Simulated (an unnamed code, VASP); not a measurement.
**Ga2O3 (partly crystallised Ga2O3) in two plane-wave programs**

Wanted: the spread between two codes on one cell, functional and k mesh. Of the first pair: The structure shown is the start of the unnamed-code relaxation below; VASP solves that cell, so the two are compared at the walk's first step.

Calculated with the unnamed code; plane waves, with VASP 6.6.1 beside it; PBE.

### Step 1. The starting structure

The cell holds 100 atoms: 40 Ga and 60 O. Cell: a = 10.014 Å, b = 10.014 Å, c = 10.014 Å, α = 90.0°, β = 90.0°, γ = 90.0°. As first built, before any earlier steps moved the atoms or strained the cell (in the runner's words): 100 atoms (40 Fe, 60 O) placed at random at 4.44 g/cm^3, melted at 5000 K for 10 ps at fixed volume with the Morse and Coulomb pair potential with partial charges (Pedone, Malavasi, Menziani, Cormack and Segre, J. Phys. Chem. B 110, 11780 (2006)). Quenched from 5000 K to 300 K at 200 K/ps and fixed volume, held 10 ps at zero pressure, then minimised at fixed cell. Then Fe was replaced by Ga and the cell scaled by 1.003 (the potential has no terms for the new elements, so the cell is a start for a DFT relaxation).

### Step 2. The unnamed code: relaxation, PBE

The unnamed code runs on its default PAW (the set named soft_2) files.

The two programs are compared at the cell with which this relaxation starts, whose forces are those of its first step.

input.yaml

```yaml
crystal:
  lattice:
    - [10.0136, 0.0, 0.0]
    - [0.0, 10.0136, 0.0]
    - [0.0, 0.0, 10.0136]
  atoms:
    - { symbol: Ga, position: [0.88162, 0.74263, 0.86706] }
    - { symbol: Ga, position: [0.45146, 0.55388, 0.45095] }
    - { symbol: Ga, position: [0.65093, 0.11653, 0.50276] }
    - { symbol: Ga, position: [0.20075, 0.70245, 0.94953] }
    - { symbol: Ga, position: [0.03927, 0.99393, 0.88119] }
    - { symbol: Ga, position: [0.06577, 0.82759, 0.17284] }
    - { symbol: Ga, position: [0.93951, 0.35426, 0.36268] }
    - { symbol: Ga, position: [0.81069, 0.84509, 0.31895] }
    - { symbol: Ga, position: [0.92147, 0.47368, 0.83096] }
    - { symbol: Ga, position: [0.41585, 0.27004, 0.694] }
    - { symbol: Ga, position: [0.34637, 0.95298, 0.96258] }
    - { symbol: Ga, position: [0.97268, 0.2104, 0.65009] }
    - { symbol: Ga, position: [0.59984, 0.95716, 0.77431] }
    - { symbol: Ga, position: [0.37726, 0.23954, 0.42028] }
    - { symbol: Ga, position: [0.27426, 0.87, 0.41467] }
    - { symbol: Ga, position: [0.46595, 0.22258, 0.98833] }
    - { symbol: Ga, position: [0.22522, 0.16146, 0.1728] }
    - { symbol: Ga, position: [0.71228, 0.56299, 0.28809] }
    - { symbol: Ga, position: [0.16191, 0.27286, 0.88892] }
    - { symbol: Ga, position: [0.72196, 0.22188, 0.82238] }
    - { symbol: Ga, position: [0.95112, 0.5402, 0.12308] }
    - { symbol: Ga, position: [0.48301, 0.69387, 0.72049] }
    - { symbol: Ga, position: [0.7857, 0.99457, 0.03018] }
    - { symbol: Ga, position: [0.63905, 0.74211, 0.01837] }
    - { symbol: Ga, position: [0.39998, 0.7232, 0.17492] }
    - { symbol: Ga, position: [0.14078, 0.7379, 0.68885] }
    - { symbol: Ga, position: [0.38753, 0.48884, 0.891] }
    - { symbol: Ga, position: [0.53587, 0.99321, 0.20261] }
    - { symbol: Ga, position: [0.17537, 0.41732, 0.60728] }
    - { symbol: Ga, position: [0.90967, 0.24939, 0.07517] }
[... 64 atom lines left out ...]
    - { symbol: O, position: [0.09434, 0.64908, 0.09711] }
    - { symbol: O, position: [0.70156, 0.88409, 0.16579] }
    - { symbol: O, position: [0.24248, 0.85411, 0.10263] }
    - { symbol: O, position: [0.88583, 0.12082, 0.9135] }
    - { symbol: O, position: [0.55732, 0.60839, 0.88581] }
    - { symbol: O, position: [0.01681, 0.21842, 0.23694] }
kpoints:
  mp_grid: { grid: [1, 1, 1] }
hamiltonian:
  xc: pbe
scf:
  occupations: { method: fixed }
output:
  forces: true
relax:
  f_tol: 0.05
  max_steps: 150
  cell: {}
```

Launch:

```bash
$ dft run input.yaml --threads 4 --pin off --max-ram 8192MiB --backend cpu --events-out ev --progress --plain --runs-dir out
```

Numbers of over 12 decimals in the logs are rounded to 6 here.

The log of the run:

```text
Engine: dft, x86_64-unknown-linux-gnu
Pseudopotentials: kind: paw
Pseudopotential: Ga, paw, valence charge 13, recommended cutoff 420 eV (normal), Ga.paw
Pseudopotential: O, paw, valence charge 6, recommended cutoff 420 eV (normal), O.paw
Functional definition: PBE
  parameter kappa = 0.804
  parameter beta = 0.066725
  exchange = pbe_x(kappa = kappa, mu = beta*pi^2/3)
  correlation = pbe_c(beta = beta)
Crystal: 100 atoms, lattice volume = 1004.086 Å³
Basis set: ecut = 420 eV, 19549 PW (Γ), exchange–correlation on 144×144×144 points (8 copies of the dense FFT grid, shifted against one another)
Bands: 540, of which v1, the nominal top of the filled ones, is band 440 counted from 1 (439 counted from 0)
Symmetry: 1 space group operations
Space group: P1 (ITA 1), of the structure as read, at distance tolerance 1.0e-4 Å
k-points: 1
Non-local potential: Ga, projectors of the file, l = 0: 2, l = 1: 2, l = 2: 3, l = 3: 1
Non-local potential: O, projectors of the file, l = 0: 2, l = 1: 2, l = 2: 1
PAW form: soft (Blöchl's): semilocal exchange-correlation on the pseudo side does not see the compensation charge
PAW one-centre angular grid: Ga, 590 points (default); XC on 64 Gauss nodes
PAW one-centre angular grid: O, 110 points (default); XC on 64 Gauss nodes
Initial density: superposition of atomic densities (neutral atoms: chi_scale 0, normalization atom), corrected by the library's trained network
Initial wavefunctions: pseudopotential atomic-orbital guess
Functional: x = pbe(κ = 0.804, μ = 0.219515), c = pbe(β = 0.066725)
SCF iter   1: F=—  HF=-185380.235815 eV  |F-HF|=—  |Δ(HF+E_count)|=         —  Δρ=2.87e-3  dr2=1.09e-1  ethr=1.77e-3  ⟨swp⟩=5.0  Hψ=1519  notcnv=0  defer=97
preconditioner: auto → Resta (q_TF=auto, 2.669 Å⁻¹)  ε∞=4.9  [insulator: Δε(μ)=1.236 eV  Ē_g=17.591 eV  n_scr=340 (ndim 8)  ℏωp=34.8 eV  f_vac=0.024  ε∞_Penn≈4.9]
SCF iter   2: F=—  HF=-185380.218258 eV  |F-HF|=—  |Δ(HF+E_count)|=   1.76e-2  Δρ=1.51e-3  dr2=2.21e-2  ethr=1.23e-5  ⟨swp⟩=2.0  Hψ=1028  notcnv=0  defer=98
SCF iter   3: F=—  HF=-185380.217962 eV  |F-HF|=—  |Δ(HF+E_count)|=   2.95e-4  Δρ=6.25e-4  dr2=6.52e-3  ethr=2.51e-6  ⟨swp⟩=2.0  Hψ=627  notcnv=0  defer=98
SCF iter   4: F=—  HF=-185380.217382 eV  |F-HF|=—  |Δ(HF+E_count)|=   5.80e-4  Δρ=2.20e-4  dr2=4.14e-4  ethr=7.41e-7  ⟨swp⟩=3.0  Hψ=830  notcnv=0  defer=98
SCF iter   5: F=—  HF=-185380.217393 eV  |F-HF|=—  |Δ(HF+E_count)|=   1.03e-5  Δρ=1.14e-4  dr2=1.09e-4  ethr=4.70e-8  ⟨swp⟩=2.0  Hψ=878  notcnv=0  defer=96
SCF iter   6: F=—  HF=-185380.217391 eV  |F-HF|=—  |Δ(HF+E_count)|=   2.16e-6  Δρ=3.27e-5  dr2=9.95e-6  ethr=1.24e-8  ⟨swp⟩=2.0  Hψ=879  notcnv=0  defer=95
SCF iter   7: F=—  HF=-185380.218576 eV  |F-HF|=—  |Δ(HF+E_count)|=   1.19e-3  Δρ=1.50e-5  dr2=1.93e-6  ethr=1.13e-9  ⟨swp⟩=2.0  Hψ=980  notcnv=0  defer=95
SCF iter   8: F=—  HF=-185380.218577 eV  |F-HF|=—  |Δ(HF+E_count)|=   7.19e-7  Δρ=5.06e-6  dr2=2.57e-7  ethr=2.19e-10  ⟨swp⟩=2.0  Hψ=880  notcnv=0  defer=95
SCF iter   9: F=-185380.218577 eV  HF=-185380.218577 eV  |F-HF|=3.83e-8  |Δ(HF+E_count)|=   1.35e-7  Δρ=2.98e-6  dr2=7.51e-8  ethr=1.14e-11  ⟨swp⟩=4.0  Hψ=1774  notcnv=0
SCF 1 converged in 9 iterations: F = -185380.218577 eV  dr2 = 7.51e-8
  greatest PAW one-centre occupation: 0.998 electrons in one spin orbital (limit 2), on the Ga atom at site 37 (counted from 0), in its partial waves of l = 2
relax step   1: F+E_penalty+E_count = -185380.21857711 eV  Δ(F+E_penalty+E_count) = +0.000e0 eV  max|allowed force component| = 1.140e0 eV/Å  Δτ_max = 0.0000 Å  P = +5.436 GPa  Ω = 1004.086 Å³  (9 SCF iters, dr2 threshold 1.00e-7 eV, accepted)
Crystal: 100 atoms, lattice volume = 1026.960 Å³
Basis set: ecut = 420 eV, 20033 PW (Γ), exchange–correlation on 144×144×144 points (8 copies of the dense FFT grid, shifted against one another)
Initial density: handed on by an earlier stage of this run
Initial wavefunctions: those handed on with the density
iter 1 solved again at ethr=8.54e-5 eV; its pass at ethr=3.10e-3 eV (dr2=7.52e-1 eV) is discarded
SCF iter   1: F=—  HF=-185382.207606 eV  |F-HF|=—  |Δ(HF+E_count)|=         —  Δρ=1.49e-2  dr2=7.51e-1  ethr=8.54e-5  ⟨swp⟩=1.0  Hψ=2280  notcnv=0  defer=97
preconditioner: auto → Resta (q_TF=auto, 2.659 Å⁻¹)  ε∞=4.9  [insulator: Δε(μ)=1.257 eV  Ē_g=17.393 eV  n_scr=334 (ndim 8)  ℏωp=34.4 eV  f_vac=0.030  ε∞_Penn≈4.9]
SCF iter   2: F=—  HF=-185382.033276 eV  |F-HF|=—  |Δ(HF+E_count)|=   1.74e-1  Δρ=7.30e-3  dr2=1.79e-1  ethr=8.53e-5  ⟨swp⟩=2.0  Hψ=828  notcnv=0  defer=97
SCF iter   3: F=—  HF=-185382.016531 eV  |F-HF|=—  |Δ(HF+E_count)|=   1.67e-2  Δρ=1.59e-3  dr2=2.06e-2  ethr=2.03e-5  ⟨swp⟩=3.0  Hψ=829  notcnv=0  defer=98
SCF iter   4: F=—  HF=-185382.015431 eV  |F-HF|=—  |Δ(HF+E_count)|=   1.10e-3  Δρ=5.48e-4  dr2=3.04e-3  ethr=2.35e-6  ⟨swp⟩=2.0  Hψ=886  notcnv=0  defer=98
[...]
-0.025391       0.006427       0.011272
        0.006427      -0.010994      -0.002047
        0.011272      -0.002047      -0.014056
  P = ⅓ Tr σ = -0.0168 GPa (-0.168 kbar)
--- Relaxed structure (26 steps of the walk, 25 accepted, 3 SCFs on fresh bases) ---
  F+E_penalty+E_count = -185389.46702659 eV   max|allowed force component| = 1.524e-2 eV/Å   (the final SCF, on the basis selected at the relaxed cell)
  cell:  # Å, volume = 1138.8124 Å³
    - [10.697146, 0.223139, 0.225899]
    - [0.223139, 10.268558, -0.371186]
    - [0.225899, -0.371186, 10.390757]
  atoms:
    - { symbol: Ga, position: [0.914568, 0.762262, 0.860448] }
    - { symbol: Ga, position: [0.485912, 0.514581, 0.478760] }
    - { symbol: Ga, position: [0.636819, 0.071868, 0.521225] }
    - { symbol: Ga, position: [0.205139, 0.675223, 0.990499] }
    - { symbol: Ga, position: [0.041435, 1.032269, 0.877449] }
    - { symbol: Ga, position: [0.067792, 0.848911, 0.151553] }
    - { symbol: Ga, position: [0.968568, 0.406850, 0.381903] }
    - { symbol: Ga, position: [0.812385, 0.850770, 0.309040] }
    - { symbol: Ga, position: [0.850588, 0.493732, 0.833516] }
    - { symbol: Ga, position: [0.400664, 0.272336, 0.632771] }
    - { symbol: Ga, position: [0.334325, 0.934089, 0.957925] }
    - { symbol: Ga, position: [0.993900, 0.234017, 0.628103] }
    - { symbol: Ga, position: [0.624223, 0.930899, 0.769572] }
    - { symbol: Ga, position: [0.343650, 0.202131, 0.370795] }
    - { symbol: Ga, position: [0.261670, 0.907435, 0.403276] }
    - { symbol: Ga, position: [0.480349, 0.200059, 0.933387] }
    - { symbol: Ga, position: [0.233365, 0.216440, 0.089054] }
    - { symbol: Ga, position: [0.715741, 0.542061, 0.300820] }
    - { symbol: Ga, position: [0.081641, 0.314828, 0.892996] }
    - { symbol: Ga, position: [0.751598, 0.201138, 0.802837] }
    - { symbol: Ga, position: [0.925756, 0.564327, 0.117856] }
    - { symbol: Ga, position: [0.487460, 0.684153, 0.775105] }
    - { symbol: Ga, position: [0.799380, 1.002015, 0.024216] }
    - { symbol: Ga, position: [0.660958, 0.740584, 0.022969] }
[...]
- { symbol: Ga, position: [0.630359, 0.237082, 0.245093] }
    - { symbol: Ga, position: [0.054909, 0.695122, 0.425160] }
    - { symbol: Ga, position: [0.255281, 0.492616, 0.260185] }
    - { symbol: Ga, position: [0.903984, 0.940195, 0.592504] }
    - { symbol: Ga, position: [0.038499, 0.086370, 0.348007] }
    - { symbol: Ga, position: [0.520995, 0.795369, 0.519848] }
    - { symbol: Ga, position: [0.330385, 0.022663, 0.674339] }
    - { symbol: Ga, position: [0.731792, 0.614004, 0.593892] }
    - { symbol: O, position: [0.088032, 0.529734, 0.332128] }
    - { symbol: O, position: [0.852446, 0.629887, 0.723111] }
    - { symbol: O, position: [0.122241, 0.650120, 0.582099] }
    - { symbol: O, position: [0.855795, 0.432694, 0.224446] }
    - { symbol: O, position: [0.625660, 0.652591, 0.433454] }
    - { symbol: O, position: [0.634121, 0.762914, 0.670187] }
    - { symbol: O, position: [0.825209, 0.480499, 0.475074] }
    - { symbol: O, position: [0.824738, 0.281189, 0.661312] }
    - { symbol: O, position: [0.421040, 0.667622, 0.604485] }
    - { symbol: O, position: [0.366836, 0.099394, 0.034688] }
    - { symbol: O, position: [0.661984, 0.916880, 0.399084] }
    - { symbol: O, position: [0.968200, 0.904589, -0.00144893] }
    - { symbol: O, position: [0.839476, 0.632921, 0.977092] }
    - { symbol: O, position: [0.272536, 0.406901, 0.704837] }
    - { symbol: O, position: [0.316605, 0.137947, 0.535710] }
    - { symbol: O, position: [0.068104, 0.353787, 0.524475] }
    - { symbol: O, position: [0.622589, 0.100087, 0.870126] }
    - { symbol: O, position: [0.310673, 0.575679, 0.110560] }
    - { symbol: O, position: [0.080202, 0.175065, 0.766668] }
    - { symbol: O, position: [-0.030626, 0.392627, 0.019889] }
    - { symbol: O, position: [0.613849, 0.579546, 0.143472] }
    - { symbol: O, position: [0.903968, 0.797706, 0.471385] }
    - { symbol: O, position: [0.504933, 0.965992, 0.613781] }
    - { symbol: O, position: [0.385628, 0.578503, 0.340543] }
[...]
- { symbol: O, position: [0.214559, 0.949279, 0.825311] }
    - { symbol: O, position: [0.427761, 0.849559, 0.369819] }
    - { symbol: O, position: [0.064244, 0.666880, 0.107386] }
    - { symbol: O, position: [0.716744, 0.892933, 0.149578] }
    - { symbol: O, position: [0.230833, 0.846520, 0.067703] }
    - { symbol: O, position: [0.871497, 0.108780, 0.895114] }
    - { symbol: O, position: [0.591358, 0.617190, 0.902362] }
    - { symbol: O, position: [-0.00158914, 0.244561, 0.285953] }
```

The job ended after 11 min (4 threads of AMD EPYC 7R43 (Zen 3), shared host; peak memory 1.8 GiB).

### Step 3. VASP: single point, PBE, start cell, pair 1

The same cell, functional and mesh now go to VASP, with its own data sets.

Lines of VASP's logs that name or quote its potential files are left out.

INCAR

```
SYSTEM = Ga2O3
PREC = Accurate
ENCUT = 520
EDIFF = 1E-06
NELM = 120
ISMEAR = 0
SIGMA = 0.01
LREAL = Auto
ALGO = Normal
GGA = PE
NBANDS = 512
LORBIT = 11
LWAVE = .FALSE.
LCHARG = .FALSE.
ISIF = 2
LASPH = .TRUE.
GGA_COMPAT = .FALSE.
EFERMI = MIDGAP
NCORE = 2
```

POSCAR

```
Ga2O3
1.0
   10.0136000000      0.0000000000      0.0000000000
    0.0000000000     10.0136000000      0.0000000000
    0.0000000000      0.0000000000     10.0136000000
Ga O
40 60
Direct
    0.8816209954      0.7426300232      0.8670607973
    0.4514560198      0.5538767277      0.4509467125
    0.6509347288      0.1165315171      0.5027562515
    0.2007469841      0.7024546617      0.9495286410
    0.0392665974      0.9939282576      0.8811915795
    0.0657705520      0.8275944715      0.1728449309
    0.9395122633      0.3542582088      0.3626767596
    0.8106874650      0.8450906767      0.3189462331
    0.9214668051      0.4736758009      0.8309598945
    0.4158544380      0.2700427419      0.6939961652
    0.3463689382      0.9529839418      0.9625808900
    0.9726771591      0.2104038508      0.6500858832
    0.5998442119      0.9571582648      0.7743069426
    0.3772569306      0.2395442199      0.4202784213
    0.2742570105      0.8699968043      0.4146660542
    0.4659463130      0.2225772949      0.9883258768
    0.2252236958      0.1614604138      0.1728049852
    0.7122812974      0.5629943277      0.2880882000
    0.1619098027      0.2728589119      0.8889210673
    0.7219581369      0.2218782456      0.8223815611
    0.9511164816      0.5401953343      0.1230826077
    0.4830131022      0.6938663418      0.7204901334
    0.7857014460      0.9945673884      0.0301789566
    0.6390508908      0.7421107294      0.0183750100
    0.3999760326      0.7231964528      0.1749221059
    0.1407785412      0.7378964608      0.6888531597
    0.3875329552      0.4888351841      0.8909982424
    0.5358712151      0.9932092354      0.2026144444
    0.1753714948      0.4173224415      0.6072840936
    0.9096728449      0.2493908285      0.0751677718
[... 64 atom lines left out ...]
    0.0943416953      0.6490772549      0.0971079332
    0.7015558840      0.8840876408      0.1657945195
    0.2424802269      0.8541084126      0.1026304226
    0.8858252776      0.1208156907      0.9134976432
    0.5573220420      0.6083925861      0.8858053048
    0.0168071423      0.2184229448      0.2369377646
```

KPOINTS

```
Automatic mesh
0
Gamma
1 1 1
0 0 0
```

The projector-augmented-wave data sets are Ga_d and O (PBE family, release 64).

Launch:

```bash
$ mpirun -np 8 vasp_gam
```

The log of the run:

```text
[banner, memory and clock lines left out]
running    8 mpi-ranks, on    1 nodes
[...]
LDA part: xc-table for (Slater+PW92), standard interpolation
 POSCAR, INCAR and KPOINTS ok, starting setup
[...]
entering main loop
       N       E                     dE             d eps       ncg     rms          rms(c)
DAV:   1     0.262644668800E+05    0.26264E+05   -0.29855E+05  1024   0.374E+03
DAV:   2     0.615596417258E+04   -0.20109E+05   -0.19129E+05  1024   0.107E+03
DAV:   3     0.323107039729E+03   -0.58329E+04   -0.54840E+04  1264   0.398E+02
DAV:   4    -0.568614080820E+03   -0.89172E+03   -0.86485E+03  1128   0.159E+02
[...]
DAV:  19    -0.575850949856E+03    0.16566E-06   -0.21576E-05  1352   0.274E-02    0.749E-03
DAV:  20    -0.575850948699E+03    0.11572E-05   -0.36650E-06   888   0.230E-02    0.270E-03
DAV:  21    -0.575850949219E+03   -0.51993E-06   -0.83225E-06  1008   0.119E-02
   1 F= -.57585095E+03 E0= -.57585095E+03  d E =0.000000E+00
```

Parts of OUTCAR (step 3):

```text
  Total       33.0028100     36.6317783     48.3273816     13.5488568     -3.0090983      3.8071742
  in kB       52.6612040     58.4517970     77.1139821     21.6193443     -4.8014924      6.0749487
  external PRESSURE =      62.7423277 kB  Pullay stress =       0.0000000 kB

 POSITION                                       TOTAL-FORCE (eV/Angst)
 -----------------------------------------------------------------------------------
      8.82820      7.43640      8.68240         0.025885     -0.133171     -0.242385
      4.52070      5.54630      4.51560         0.793139      0.289268      0.544931
      6.51820      1.16690      5.03440        -0.639207     -0.443521      0.372999
      2.01020      7.03410      9.50820        -0.278836     -0.134371      0.353490
      0.39320      9.95280      8.82390        -0.566757     -0.056816      0.567031
      0.65860      8.28720      1.73080         0.067862      0.230692     -0.003117
      9.40790      3.54740      3.63170        -0.566013      0.114875     -0.194286
      8.11790      8.46240      3.19380         0.280252     -0.124347      0.238437
      9.22720      4.74320      8.32090        -0.755522      0.218665     -0.027034
      4.16420      2.70410      6.94940         0.492761     -0.511242      0.481561
      3.46840      9.54280      9.63890         0.077059     -0.433180     -0.183381
      9.74000      2.10690      6.50970        -0.167334      0.481042     -0.525337
[...]
8.24320      6.02810      7.36900         0.555722      0.021054      1.113956
[...]
-----------------------------------------------------------------------------------
    total drift:                               -0.027243      0.000177     -0.006616

  FREE ENERGIE OF THE ION-ELECTRON SYSTEM (eV)
  ---------------------------------------------------
  free  energy   TOTEN  =      -575.8509492187 eV

  energy  without entropy=     -575.8509492187  energy(sigma->0) =     -575.85094922

[... 3 further parts left out ...]
[key lines of the parts left out:]
E-fermi :   5.6162
```

The run ends at a pressure of 6.27 GPa, with forces up to 1.4 eV/Å.

(Continued in part 2 of 2.)

[Lines on the potential files, build, host, timing and source positions are cut from VASP's logs without a mark.]

[Logs are printed without paths, hosts, clocks, repeated set-up lines and the standing remarks that a program may print on its own settings, such as how far it seeks lower states.]

[Hosts, paths, dates, database ids (printed as entryN), source tags and the programs' standing remarks are cut or masked in the printed files.]

[VASP runs that did not converge can be left out without a line of their own.]
